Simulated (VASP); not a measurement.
# Ag3Pt4 in VASP: notebook

Aim: see how the results for Ag3Pt4 move with the level of theory and the settings. Levels: PBEsol+U, PBEsol, PBEsol+D3. Tasks: single point, relaxation of the atoms.

All numbers are computed with VASP 6.6.1; they aren't measurements. Logs are shortened: lines on timing, memory, paths and dates and some standing lists are left out, and cuts for length are marked.

## (1) The structure

The cell holds a slab with vacuum, 7 atoms: a = 2.795 Å, b = 2.795 Å, c = 29.239 Å, α = 90.00°, β = 90.00°, γ = 120.00°.

## (2) Single point, PBEsol+U

Input file INCAR:

```
PREC = Accurate
ENCUT = 520
EDIFF = 1E-6
ISMEAR = -1
SIGMA = 0.05
LREAL = False
LASPH = True
NELM = 100
ALGO = Fast
ISIF = 2
LWAVE = False
LCHARG = False
LMAXMIX = 4
LDAU = True
LDAUTYPE = 2
LDAUL = 2 2
LDAUU = 6 6
LDAUJ = 0 0
LDAUPRINT = 1
LDIPOL = True
IDIPOL = 3
DIPOL = 0.5 0.5 0.500
GGA = PS
```

Input file KPOINTS:

```
Automatic mesh
0
Gamma
  8 8 1
```

Input file POSCAR:

```
Ag3Pt4
1.0
    2.7953457527      0.0000000000      0.0000000000
   -1.3976728764      2.4208404343      0.0000000000
    0.0000000000      0.0000000000     29.2394945589
Pt Ag
4 3
Direct
    0.3333333333      0.6666666667      0.2565023819
    0.0000000000      0.0000000000      0.4188341273
    0.6666666667      0.3333333333      0.5811658727
    0.3333333333      0.6666666667      0.7434976181
    0.6666666667      0.3333333333      0.3376682546
    0.3333333333      0.6666666667      0.5000000000
    0.0000000000      0.0000000000      0.6623317454
```

Potentials or basis: VASP PAW PBE potentials, release 64 (Pt, Ag).

On the command line:

```console
$ cat potpaw_PBE.64/Pt/POTCAR potpaw_PBE.64/Ag/POTCAR > POTCAR
$ mpirun -np 1 vasp_std > vasp.out
```

OUTCAR:

```text
PREC = Accurate
   ENCUT = 520
   EDIFF = 1E-6
   ISMEAR = -1
   LREAL = False
   LASPH = True
   NELM = 100
   ISIF = 2
   GGA = PS

 ion  position               nearest neighbor table
   1  0.333  0.667  0.257-   5 2.87   5 2.87   5 2.87
   2  0.000  0.000  0.419-   6 2.87   5 2.87   6 2.87   5 2.87   6 2.87   5 2.87
   3  0.667  0.333  0.581-   6 2.87   7 2.87   6 2.87   7 2.87   7 2.87   6 2.87
   4  0.333  0.667  0.743-   7 2.87   7 2.87   7 2.87
   5  0.667  0.333  0.338-   1 2.87   2 2.87   1 2.87   2 2.87   2 2.87   1 2.87
   6  0.333  0.667  0.500-   3 2.87   2 2.87   3 2.87   2 2.87   2 2.87   3 2.87
   7  0.000  0.000  0.662-   4 2.87   3 2.87   4 2.87   3 2.87   4 2.87   3 2.87

  LATTYP: Found a hexagonal cell.
 ALAT       =     2.7953457527
 C/A-ratio  =    10.4600636721

  Lattice vectors:

 A1 = (   2.7953457527,   0.0000000000,   0.0000000000)
 A2 = (  -1.3976728764,   2.4208404343,   0.0000000000)
 A3 = (   0.0000000000,   0.0000000000,  29.2394945589)

Analysis of symmetry for initial positions (statically):
=====================================================================
 Subroutine PRICEL returns:
 Original cell was already a primitive cell.

 Routine SETGRP: Setting up the symmetry group for a
 hexagonal supercell.

 Subroutine GETGRP returns: Found 12 space group operations
 (whereof  6 operations were pure point group operations)
 out of a pool of 24 trial point group operations.

The static configuration has the point symmetry C_3v.
 The point group associated with its full space group is D_3d.

Analysis of symmetry for dynamics (positions and initial velocities):
=====================================================================
 Subroutine PRICEL returns:
 Original cell was already a primitive cell.

 Routine SETGRP: Setting up the symmetry group for a
 hexagonal supercell.

 Subroutine GETGRP returns: Found 12 space group operations
 (whereof  6 operations were pure point group operations)
 out of a pool of 24 trial point group operations.

The dynamic configuration has the point symmetry C_3v.
 The point group associated with its full space group is D_3d.

 Subroutine INISYM returns: Found 12 space group operations
 (whereof  6 operations are pure point group operations),
 and found     1 'primitive' translations

----------------------------------------------------------------------------------------

[... 353 lines left out ...]
  o =  0.9506  v =  0.0000  0.0000  0.0000  0.0000  0.0000  0.9211 -0.0739  0.0000 -0.3156  0.2158      0.0000  0.0000  0.0000  0.0000  0.0000  0.0000  0.0000  0.0000  0.0000  0.0000
  o =  0.9506  v = -0.2158 -0.3156  0.0000  0.0739  0.9211  0.0000  0.0000  0.0000  0.0000  0.0000      0.0000  0.0000  0.0000  0.0000  0.0000  0.0000  0.0000  0.0000  0.0000  0.0000
  o =  0.9506  v =  0.0000  0.0000  0.0000  0.0000  0.0000 -0.2158 -0.3156  0.0000  0.0739  0.9211      0.0000  0.0000  0.0000  0.0000  0.0000  0.0000  0.0000  0.0000  0.0000  0.0000
  o =  0.9555  v =  0.0000  0.0000  0.0000  0.0000  0.0000 -0.3156 -0.2158 -0.0000 -0.9211 -0.0739      0.0000  0.0000  0.0000  0.0000  0.0000  0.0000  0.0000  0.0000  0.0000  0.0000
  o =  0.9555  v = -0.3156 -0.2158 -0.0000 -0.9211 -0.0739  0.0000  0.0000  0.0000  0.0000  0.0000      0.0000  0.0000  0.0000  0.0000  0.0000  0.0000  0.0000  0.0000  0.0000  0.0000
  o =  0.9555  v =  0.0739 -0.9211 -0.0000  0.2158 -0.3156  0.0000  0.0000  0.0000  0.0000  0.0000      0.0000  0.0000  0.0000  0.0000  0.0000  0.0000  0.0000  0.0000  0.0000  0.0000
  o =  0.9555  v =  0.0000  0.0000  0.0000  0.0000  0.0000  0.0739 -0.9211 -0.0000  0.2158 -0.3156      0.0000  0.0000  0.0000  0.0000  0.0000  0.0000  0.0000  0.0000  0.0000  0.0000

 number of electron      73.0000009 magnetization

 dipolmoment           0.000000      0.000000     -0.000000 electrons x Angstroem

 Free energy of the ion-electron system (eV)
  ---------------------------------------------------
  ext. energy  EPLUGINS =         0.00000000
  ---------------------------------------------------
  free energy    TOTEN  =       -15.00519153 eV

  energy without entropy =      -14.95637158  energy(sigma->0) =      -14.98078155

 E-fermi :   2.0496     XC(G=0):  -7.8481

 val. band max:        2.0215046304   @ k =   0.2500   0.1250   0.0000
 cond. band min:       2.0645013533   @ k =   0.3750   0.0000   0.0000
 fundamental gap:      0.0429967229
 Fermi energy:         2.0495754529

 k-point     1 :       0.0000    0.0000    0.0000
  band No.  band energies     occupation
      1      -5.3015      2.00000
      2      -4.9957      2.00000
      3      -4.9406      2.00000
      4      -4.8360      2.00000
      5      -4.8319      2.00000
      6      -4.4388      2.00000
[... 449 lines left out ...]
     42       8.4614      0.00000
     43       8.5895      0.00000

------------------------ aborting loop because EDIFF is reached ----------------------------------------

 vacuum level on the upper side and lower side of the slab       (xc-potential included)        -0.117        -0.117

  FORCE on cell =-STRESS in cart. coord.  units (eV):
  Direction    XX          YY          ZZ          XY          YZ          ZX
  --------------------------------------------------------------------------------------
  -------------------------------------------------------------------------------------
  Total      -13.3378104    -13.3378104     -9.7315280      0.0000000      0.0000000     -0.0000000
  in kB     -107.9999525   -107.9999525    -78.7988827      0.0000000      0.0000000     -0.0000000
  external PRESSURE =     -98.2662626 kB  Pullay stress =       0.0000000 kB

 VOLUME and BASIS-vectors are now :
 -----------------------------------------------------------------------------
  energy-cutoff  :      520.00
  volume of cell :      197.87
      direct lattice vectors                 reciprocal lattice vectors
     2.795345753  0.000000000  0.000000000     0.357737500  0.206539842  0.000000000
    -1.397672876  2.420840434  0.000000000     0.000000000  0.413079683  0.000000000
     0.000000000  0.000000000 29.239494559     0.000000000  0.000000000  0.034200318

 POSITION                                       TOTAL-FORCE (eV/Angst)
 -----------------------------------------------------------------------------------
     -0.00000      1.61389      7.50000         0.000000     -0.000000      0.727492
      0.00000      0.00000     12.24650         0.000000      0.000000      0.021556
      1.39767      0.80695     16.99300        -0.000000      0.000000     -0.021556
     -0.00000      1.61389     21.73949        -0.000000      0.000000     -0.727492
      1.39767      0.80695      9.87325        -0.000000      0.000000     -0.099181
     -0.00000      1.61389     14.61975         0.000000      0.000000     -0.000000
      0.00000      0.00000     19.36625         0.000000      0.000000      0.099181
 -----------------------------------------------------------------------------------
    total drift:                                0.000000     -0.000000     -0.000000

  FREE ENERGIE OF THE ION-ELECTRON SYSTEM (eV)
  ---------------------------------------------------
  free  energy   TOTEN  =       -15.0051915283 eV

  energy  without entropy=      -14.9563715776  energy(sigma->0) =      -14.98078155

 vacuum level on the upper side and lower side of the slab         7.803         7.803
```

Run time: 3.8 min. Hardware: 1 thread of Intel Xeon Platinum 8375C at 2.90GHz (Ice Lake), shared host; peak memory 0.38 GiB.

What came out:

| Item | Value |
| --- | --- |
| Free energy | -15.0052 eV |
| Largest force | 0.727 eV/Å |
| Band gap on the k mesh | none (metal or under the smearing width) |

Forces in eV/Å, atoms in the order of the input:
```
Pt   0.000  0.000  0.727
Pt   0.000  0.000  0.022
Pt   0.000  0.000 -0.022
Pt   0.000  0.000 -0.727
Ag   0.000  0.000 -0.099
Ag   0.000  0.000  0.000
Ag   0.000  0.000  0.099
```

Eigenvalues of the final occupation matrices:
```tsv
site	spin	trace	eigenvalues
site 1 d	1	4.33	0.79 0.79 0.89 0.93 0.93
site 1 d	2	4.33	0.79 0.79 0.89 0.93 0.93
site 2 d	1	4.36	0.83 0.83 0.88 0.91 0.91
site 2 d	2	4.36	0.83 0.83 0.88 0.91 0.91
site 3 d	1	4.36	0.83 0.83 0.88 0.91 0.91
site 3 d	2	4.36	0.83 0.83 0.88 0.91 0.91
site 4 d	1	4.33	0.79 0.79 0.89 0.93 0.93
site 4 d	2	4.33	0.79 0.79 0.89 0.93 0.93
site 5 d	1	4.76	0.95 0.95 0.95 0.96 0.96
site 5 d	2	4.76	0.95 0.95 0.95 0.96 0.96
site 6 d	1	4.76	0.95 0.95 0.95 0.95 0.95
site 6 d	2	4.76	0.95 0.95 0.95 0.95 0.95
```

Caveat: the PAW data sets were made with another functional, which shifts forces and pressure a little; U without spin polarisation on a metal has little footing; the U is typed as a test and isn't derived for this compound.

## (3) Single point, PBEsol+U

Edit INCAR of step 2 so:

```diff
@@ -16,3 +16,3 @@
 LDAUL = 2 2
-LDAUU = 6 6
+LDAUU = 8 8
 LDAUJ = 0 0
```

KPOINTS is that of step 2.

POSCAR is that of step 2.

Potentials or basis: VASP PAW PBE potentials, release 64 (Pt, Ag).

On the command line:

```console
$ cat potpaw_PBE.64/Pt/POTCAR potpaw_PBE.64/Ag/POTCAR > POTCAR
$ mpirun -np 1 vasp_std > vasp.out
```

OUTCAR:

```text
PREC = Accurate
   ENCUT = 520
   EDIFF = 1E-6
   ISMEAR = -1
   LREAL = False
   LASPH = True
   NELM = 100
   ISIF = 2
   GGA = PS

 ion  position               nearest neighbor table
   1  0.333  0.667  0.257-   5 2.87   5 2.87   5 2.87
   2  0.000  0.000  0.419-   6 2.87   5 2.87   6 2.87   5 2.87   6 2.87   5 2.87
   3  0.667  0.333  0.581-   6 2.87   7 2.87   6 2.87   7 2.87   7 2.87   6 2.87
   4  0.333  0.667  0.743-   7 2.87   7 2.87   7 2.87
   5  0.667  0.333  0.338-   1 2.87   2 2.87   1 2.87   2 2.87   2 2.87   1 2.87
   6  0.333  0.667  0.500-   3 2.87   2 2.87   3 2.87   2 2.87   2 2.87   3 2.87
   7  0.000  0.000  0.662-   4 2.87   3 2.87   4 2.87   3 2.87   4 2.87   3 2.87

  LATTYP: Found a hexagonal cell.
 ALAT       =     2.7953457527
 C/A-ratio  =    10.4600636721

  Lattice vectors:

 A1 = (   2.7953457527,   0.0000000000,   0.0000000000)
 A2 = (  -1.3976728764,   2.4208404343,   0.0000000000)
 A3 = (   0.0000000000,   0.0000000000,  29.2394945589)

Analysis of symmetry for initial positions (statically):
=====================================================================
 Subroutine PRICEL returns:
 Original cell was already a primitive cell.

 Routine SETGRP: Setting up the symmetry group for a
[... 868 lines left out ...]
     42       8.5311      0.00000
     43       8.6551      0.00000

------------------------ aborting loop because EDIFF is reached ----------------------------------------

 vacuum level on the upper side and lower side of the slab       (xc-potential included)        -0.119        -0.119

  FORCE on cell =-STRESS in cart. coord.  units (eV):
  Direction    XX          YY          ZZ          XY          YZ          ZX
  --------------------------------------------------------------------------------------
  -------------------------------------------------------------------------------------
  Total      -14.9191997    -14.9191997    -12.6198863      0.0000000     -0.0000000      0.0000000
  in kB     -120.8049005   -120.8049005   -102.1867217      0.0000000     -0.0000000      0.0000000
  external PRESSURE =    -114.5988409 kB  Pullay stress =       0.0000000 kB

 VOLUME and BASIS-vectors are now :
 -----------------------------------------------------------------------------
  energy-cutoff  :      520.00
  volume of cell :      197.87
      direct lattice vectors                 reciprocal lattice vectors
     2.795345753  0.000000000  0.000000000     0.357737500  0.206539842  0.000000000
    -1.397672876  2.420840434  0.000000000     0.000000000  0.413079683  0.000000000
     0.000000000  0.000000000 29.239494559     0.000000000  0.000000000  0.034200318

 POSITION                                       TOTAL-FORCE (eV/Angst)
 -----------------------------------------------------------------------------------
     -0.00000      1.61389      7.50000        -0.000000      0.000000      0.925611
      0.00000      0.00000     12.24650         0.000000     -0.000000      0.010153
      1.39767      0.80695     16.99300        -0.000000      0.000000     -0.010153
     -0.00000      1.61389     21.73949         0.000000     -0.000000     -0.925611
      1.39767      0.80695      9.87325         0.000000     -0.000000     -0.094820
     -0.00000      1.61389     14.61975         0.000000     -0.000000      0.000000
      0.00000      0.00000     19.36625        -0.000000     -0.000000      0.094820
 -----------------------------------------------------------------------------------
    total drift:                                0.000000     -0.000000     -0.000000

  FREE ENERGIE OF THE ION-ELECTRON SYSTEM (eV)
  ---------------------------------------------------
  free  energy   TOTEN  =        -9.7839916405 eV

  energy  without entropy=       -9.7475669697  energy(sigma->0) =       -9.76577931

 vacuum level on the upper side and lower side of the slab         7.580         7.580
```

Run time: 3.6 min. Hardware: 1 thread of Intel Xeon Platinum 8375C at 2.90GHz (Ice Lake), shared host; peak memory 0.38 GiB.

Results:

| Quantity | Value |
| --- | --- |
| Free energy | -9.7840 eV |
| Largest force | 0.926 eV/Å |
| Band gap on the k mesh | none (metal or under the smearing width) |

Forces in eV/Å, atoms in the order of the input:
```
Pt   0.000  0.000  0.926
Pt   0.000  0.000  0.010
Pt   0.000  0.000 -0.010
Pt   0.000  0.000 -0.926
Ag   0.000  0.000 -0.095
Ag   0.000  0.000  0.000
Ag   0.000  0.000  0.095
```

Eigenvalues of the final occupation matrices:
```
    site  spin  trace               eigenvalues
site 1 d     1   4.50  0.83 0.83 0.92 0.96 0.96
site 1 d     2   4.50  0.83 0.83 0.92 0.96 0.96
site 2 d     1   4.52  0.87 0.87 0.91 0.94 0.94
site 2 d     2   4.52  0.87 0.87 0.91 0.94 0.94
site 3 d     1   4.52  0.87 0.87 0.91 0.94 0.94
site 3 d     2   4.52  0.87 0.87 0.91 0.94 0.94
site 4 d     1   4.50  0.83 0.83 0.92 0.96 0.96
site 4 d     2   4.50  0.83 0.83 0.92 0.96 0.96
site 5 d     1   4.81  0.96 0.96 0.96 0.97 0.97
site 5 d     2   4.81  0.96 0.96 0.96 0.97 0.97
site 6 d     1   4.81  0.96 0.96 0.96 0.96 0.96
site 6 d     2   4.81  0.96 0.96 0.96 0.96 0.96
```

Caveat: the PAW data sets were made with another functional, which shifts forces and pressure a little; U without spin polarisation on a metal has little footing; the U is typed as a test and isn't derived for this compound.

## (4) Relaxation of the atoms, PBEsol

Input file INCAR:

```
SYSTEM = Ag3Pt4
  PREC = Accurate
  ENCUT = 520
  EDIFF = 1E-6
  ISMEAR = -1
  SIGMA = 0.05
  LREAL = .FALSE.
  LASPH = .TRUE.
  NELM = 60
  ALGO = Normal
  ISIF = 2
  LWAVE = .FALSE.
  LCHARG = .FALSE.
  LDIPOL = .TRUE.
  IDIPOL = 3
  DIPOL = 0.5 0.5 0.500
  GGA = PS
  IBRION = 2
  NSW = 40
  EDIFFG = -0.01
```

Input file KPOINTS:

```
regular mesh
0
G
  8 8 1
  0 0 0
```

Input file POSCAR:

```
Ag3Pt4
1.0
    2.7953457527      0.0000000000      0.0000000000
   -1.3976728764      2.4208404343      0.0000000000
    0.0000000000      0.0000000000     29.2394945589
Pt Ag
4 3
Selective dynamics
Direct
    0.3333333333      0.6666666667      0.2565023819  F F F
    0.0000000000      0.0000000000      0.4188341273  F F F
    0.6666666667      0.3333333333      0.5811658727  T T T
    0.3333333333      0.6666666667      0.7434976181  T T T
    0.6666666667      0.3333333333      0.3376682546  F F F
    0.3333333333      0.6666666667      0.5000000000  T T T
    0.0000000000      0.0000000000      0.6623317454  T T T
```

On the command line:

```console
$ cat potpaw_PBE.64/Pt/POTCAR potpaw_PBE.64/Ag/POTCAR > POTCAR
$ mpirun -np 1 vasp_std > vasp.out
```

Run time: 28 min. Hardware: 1 thread of Intel Xeon Platinum 8488C (Sapphire Rapids), shared host; peak memory 0.41 GiB.

Results (log left out):

- Free energy: -36.6287 eV
- Energy gained by relaxing: 3.6 meV/atom
- Ionic steps: 16
- Band gap on the k mesh: none (metal or under the smearing width)

Step by step:
| step | energy change (eV) | largest force (eV/Å) | pressure (GPa) |
| --- | --- | --- | --- |
| 1 | 0.0000 | 0.2861 | -5.33 |
| 2 | -0.0036 | 0.2853 | -5.25 |
| 3 | -0.0058 | 0.2846 | -5.13 |
| 4 | -0.0058 | 0.2845 | -5.11 |
| 5 | -0.0084 | 0.2843 | -5.03 |
| 6 | -0.0123 | 0.2840 | -4.85 |
| 7 | -0.0076 | 0.4828 | -4.43 |
| 8 | -0.0128 | 0.2839 | -4.76 |
| 9 | -0.0152 | 0.2828 | -4.70 |
| 10 | -0.0192 | 0.2802 | -4.52 |
| 11 | -0.0194 | 0.2794 | -4.46 |
| 12 | -0.0226 | 0.2785 | -4.36 |
| 13 | -0.0251 | 0.2770 | -4.18 |
| 14 | -0.0251 | 0.2772 | -4.17 |
| 15 | -0.0251 | 0.2777 | -4.18 |
| 16 | -0.0252 | 0.2773 | -4.17 |

Final structure:
```
CELL_PARAMETERS angstrom
2.79535 0.00000 0.00000
-1.39767 2.42084 0.00000
0.00000 0.00000 29.23949
ATOMIC_POSITIONS crystal
Pt 0.33333 0.66667 0.25650
Pt 0.00000 0.00000 0.41883
Pt 0.66667 0.33333 0.57773
Pt 0.33333 0.66667 0.73678
Ag 0.66667 0.33333 0.33767
Ag 0.33333 0.66667 0.49829
Ag 0.00000 0.00000 0.65745
```

Levels at points of the mesh, in eV from the Fermi level:
```tsv
k point	band 34	band 35	band 36	band 37	band 38	band 39
(0.00, 0.00, 0.00)	-0.69	-0.69	-0.50	-0.50	-0.21	-0.21
(0.50, 0.00, 0.00)	0.60	0.68	0.69	1.35	1.88	1.94
```

Caveat: the PAW data sets were made with another functional, which shifts forces and pressure a little.

(Part 1 of 2 ends here.)
